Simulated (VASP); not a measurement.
# Y6Tl6Pd5 (a cell with a defect) in VASP: a series of runs, part 2 of 2

VASP 6.6.1. Earlier steps stand in the parts before.

### 5 Single point, PBE

Contents of INCAR:

```
PREC = Accurate
ENCUT = 520
EDIFF = 1E-7
ISMEAR = -1
SIGMA = 0.05
LREAL = Auto
LASPH = T
NELM = 100
ALGO = Fast
ISIF = 2
LWAVE = F
LCHARG = T
GGA = PE
LELF = T
LVHAR = T
NBANDS = 111
```

Contents of KPOINTS:

```
regular mesh
0
Gamma
  2 2 2
```

Contents of POSCAR:

```
Y6Tl6Pd5
1.0
    3.8496481000      6.6677861000      0.0000000000
   -3.8496500000      6.6677872000      0.0000000000
    0.0000000000      0.0000000000      7.4548460000
Pd Tl Y
5 6 6
Direct
   -0.0003692255      0.0015543262      0.2508226193
    0.3329576631      0.3348927396      0.0152205693
   -0.0003778874      0.0015635880      0.7524146039
    0.3329591413      0.3348900616      0.4856733459
    0.6662966683      0.6682263850      0.9241611430
    0.2811214681      0.7344264350      0.0017593925
    0.7324925924     -0.0128012373      0.0017643557
   -0.0147381175      0.2830544164      0.0017667702
    0.2941084043      0.7405023469      0.5022180203
    0.7385685339     -0.0318678443      0.5022156058
   -0.0338040387      0.2960444058      0.5022129230
    0.6009114080      0.3925386620      0.2463470070
    0.3906060180      0.0092890821      0.2463472753
    0.0073651464      0.6028462904      0.2463487509
    0.5919442870      0.3776863351      0.7495398295
    0.3757471674      0.0331168727      0.7495407685
    0.0311696939      0.5938826524      0.7495413051
```

Potentials or basis: VASP PAW PBE potentials, release 64 (Pd, Tl_d, Y_sv).

The run is started by

```
$ cat potpaw_PBE.64/Pd/POTCAR potpaw_PBE.64/Tl_d/POTCAR potpaw_PBE.64/Y_sv/POTCAR > POTCAR
$ mpirun -np 1 vasp_std > vasp.out
```

OUTCAR:

```text
PREC = Accurate
   ENCUT = 520
   EDIFF = 1E-7
   ISMEAR = -1
   LREAL = Auto
   LASPH = T
   NELM = 100
   ISIF = 2
   GGA = PE

 ion  position               nearest neighbor table
   1  1.000  0.002  0.251-   6 2.81   8 2.81   7 2.81   9 2.85  11 2.85  10 2.85  14 3.04  13 3.04
                            12 3.04
   2  0.333  0.335  0.015-  14 2.89  12 2.89  13 2.89   7 2.90   8 2.90   6 2.90  16 2.94  15 2.94
                            17 2.94
   3  1.000  0.002  0.752-   7 2.82   8 2.82   6 2.82  10 2.85  11 2.85   9 2.85  15 3.02  16 3.02
                            17 3.02
   4  0.333  0.335  0.486-  14 2.92  12 2.92  13 2.92  16 2.93  15 2.93  17 2.93  10 2.99  11 2.99
                             9 2.99
[... 1138 lines left out ...]
  external PRESSURE =      51.4915448 kB  Pullay stress =       0.0000000 kB

 VOLUME and BASIS-vectors are now :
 -----------------------------------------------------------------------------
  energy-cutoff  :      520.00
  volume of cell :      382.71
      direct lattice vectors                 reciprocal lattice vectors
     3.849648100  6.667786100  0.000000000     0.129881980  0.074987421  0.000000000
    -3.849650000  6.667787200  0.000000000    -0.129881959  0.074987384  0.000000000
     0.000000000  0.000000000  7.454846000     0.000000000  0.000000000  0.134140933

 POSITION                                       TOTAL-FORCE (eV/Angst)
 -----------------------------------------------------------------------------------
      3.84224      6.67569      1.86984        -0.001810      0.001307     -0.036427
     -0.00745      4.45308      0.11347        -0.000353     -0.000097     -0.096256
      3.84217      6.67569      5.60914        -0.000196      0.000811     -0.077554
     -0.00743      4.45308      3.62062         0.000924     -0.000811     -0.056619
     -0.00743      8.89831      6.88948         0.001673     -0.002375      1.077027
     -1.74507      6.77146      0.01312        -0.062297     -0.125152     -0.042910
[... 9 lines left out ...]
      1.31901      2.72622      5.58771         0.210313     -0.029298     -0.047996
     -2.16625      4.16772      5.58772        -0.130947     -0.166421     -0.047827
 -----------------------------------------------------------------------------------
    total drift:                                0.001511     -0.004251      0.001780

  FREE ENERGIE OF THE ION-ELECTRON SYSTEM (eV)
  ---------------------------------------------------
  free  energy   TOTEN  =       -87.2844667758 eV

  energy  without entropy=      -87.1849800600  energy(sigma->0) =      -87.23472342
```

OSZICAR:

```text
N       E                     dE             d eps       ncg     rms          rms(c)
DAV:   1     0.138750387899E+04    0.13875E+04   -0.99720E+04  1776   0.172E+03
DAV:   2     0.522685495558E+01   -0.13823E+04   -0.13406E+04  1872   0.435E+02
DAV:   3    -0.814986416950E+02   -0.86725E+02   -0.84764E+02  2232   0.838E+01
[... 23 lines left out ...]
RMM:  27    -0.872844665387E+02   -0.12627E-06   -0.18078E-06  1680   0.248E-03    0.408E-04
RMM:  28    -0.872844666139E+02   -0.75175E-07   -0.12997E-06  1581   0.236E-03    0.497E-04
RMM:  29    -0.872844666863E+02   -0.72421E-07   -0.11724E-06  1490   0.234E-03    0.538E-04
RMM:  30    -0.872844667504E+02   -0.64076E-07   -0.10671E-06  1449   0.228E-03    0.547E-04
RMM:  31    -0.872844667758E+02   -0.25389E-07   -0.72334E-07  1347   0.220E-03
   1 F= -.87284467E+02 E0= -.87234723E+02  d E =-.994867E-01
```

Run time: 29 min. Hardware: 1 thread of AMD EPYC 7R43 (Zen 3), shared host; peak memory 0.53 GiB.

What came out:

```
Free energy            : -87.2845 eV
Pressure               : 5.1 GPa
Largest force          : 1.077 eV/Å
Band gap on the k mesh : none (metal or under the smearing width)
```

Forces in eV/Å, atoms in the order of the input:
```
Pd  -0.002  0.001 -0.036
Pd   0.000  0.000 -0.096
Pd   0.000  0.001 -0.078
Pd   0.001 -0.001 -0.057
Pd   0.002 -0.002  1.077
Tl  -0.062 -0.125 -0.043
Tl  -0.077  0.116 -0.043
Tl   0.140  0.008 -0.043
Tl  -0.044 -0.058 -0.103
Tl  -0.028  0.066 -0.103
Tl   0.072 -0.009 -0.103
Y   -0.019  0.015 -0.076
Y    0.022  0.009 -0.076
Y   -0.004 -0.023 -0.076
Y   -0.079  0.197 -0.048
Y    0.210 -0.029 -0.048
Y   -0.131 -0.166 -0.048
```

Stress tensor (GPa, compression positive):
```
4.62 0.00 0.00
0.00 4.62 0.00
0.00 0.00 6.21
```

Levels at points of the mesh, in eV from the Fermi level:
```
           k point  band 93  band 94  band 95  band 96  band 97  band 98  band 99  band 100  band 101  band 102
(0.00, 0.00, 0.00)    -0.99    -0.99    -0.48    -0.06    -0.06     0.35     0.35      0.52      0.76      1.35
(0.50, 0.00, 0.00)    -0.94    -0.81    -0.61    -0.50    -0.38    -0.02     0.13      0.19      0.64      0.85
(0.50, 0.50, 0.00)    -0.94    -0.81    -0.61    -0.50    -0.38    -0.02     0.13      0.19      0.64      0.85
(0.00, 0.50, 0.00)    -0.94    -0.81    -0.61    -0.50    -0.38    -0.02     0.13      0.19      0.64      0.85
(0.00, 0.00, 0.50)    -1.39    -0.99    -0.74     0.17     0.17     0.32     0.32      0.79      0.93      1.18
(0.50, 0.00, 0.50)    -0.85    -0.58    -0.49    -0.23    -0.10     0.08     0.13      0.26      0.52      0.80
(0.50, 0.50, 0.50)    -0.85    -0.58    -0.50    -0.23    -0.10     0.08     0.13      0.26      0.52      0.80
(0.00, 0.50, 0.50)    -0.85    -0.58    -0.49    -0.23    -0.10     0.08     0.13      0.26      0.52      0.80
```

Caveat: the k mesh is coarse (spacing up to 0.47 Å⁻¹), so the values aren't converged.

### 6 The runs side by side

| cell | gap on the mesh (eV) | pressure (GPa) | largest force (eV/Å) |
| --- | --- | --- | --- |
| P1, 22.51 Å³/atom | none | 4.8 | 0.02 |
| P-6, 22.51 Å³/atom | none | 5.9 | 0.07 |
| P3, 22.51 Å³/atom | none | 5.1 | 1.08 |

Alike in all rows: task single point; level PBE; potentials or basis VASP PAW PBE potentials, release 64 (Pd, Tl_d, Y_sv); no spin polarisation; k mesh 2 × 2 × 2; cutoff (eV) 520; smearing fermi-dirac 0.05 eV; the mesh is coarse, so values aren't converged.

Caveats: all runs use coarse meshes.

Total energies depend on the potentials used, so only differences within one code and one set of settings carry meaning.
